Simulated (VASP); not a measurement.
A run of VASP 6.6.1 is set up as follows.

The input POSCAR:

```
GaIr
1.0
    3.0040000000      0.0000000000      0.0000000000
    0.0000000000      3.0040000000      0.0000000000
    0.0000000000      0.0000000000      3.0040000000
Ga Ir
1 1
Direct
    0.0000000000      0.0000000000      0.0000000000
    0.5000000000      0.5000000000      0.5000000000
```

Contents of INCAR.step1:

```
SYSTEM = GaIr
PREC = Accurate
ENCUT = 520
ISMEAR = -1
SIGMA = 0.05
LREAL = .FALSE.
LASPH = .TRUE.
NELM = 80
NBANDS = 18
GGA = PE
ALGO = Normal
EDIFF = 1E-4
LWAVE = .TRUE.
LCHARG = .FALSE.
```

Contents of INCAR.step2:

```
SYSTEM = GaIr
PREC = Accurate
ENCUT = 520
EDIFF = 1E-6
ISMEAR = -1
SIGMA = 0.05
LREAL = .FALSE.
LASPH = .TRUE.
NELM = 80
ALGO = Normal
ISIF = 2
LWAVE = .FALSE.
LCHARG = .FALSE.
METAGGA = R2SCAN
LMIXTAU = .TRUE.
NBANDS = 18
ISTART = 1
```

KPOINTS

```
Automatic mesh
0
G
  12 12 12
  0 0 0
```

Potentials or basis: VASP PAW PBE potentials, release 64 (Ga_d, Ir).

The run is started by

```console
$ cat potpaw_PBE.64/Ga_d/POTCAR potpaw_PBE.64/Ir/POTCAR > POTCAR
$ cp INCAR.step1 INCAR
$ mpirun -np 1 vasp_std > vasp.out
$ cp INCAR.step2 INCAR
$ mpirun -np 1 vasp_std > vasp.out
```

(1) Predict the pressure.

(2) What does it give for the band gap on the k mesh?

## Answers

(1) 6.5 GPa.

(2) zero (bands 11 and 12 overlap by 0.69 eV).

Caveat: the cell stands under pressure; the PAW data sets were made with another functional, which shifts forces and pressure a little; spin-orbit coupling is left out, which moves the levels of the heavy elements.

Cost: the r2SCAN single point behind this (2 atoms in its input) took 67 s on one MPI rank of Intel Xeon Platinum 8488C (Sapphire Rapids). The host was shared, so the time is rough.
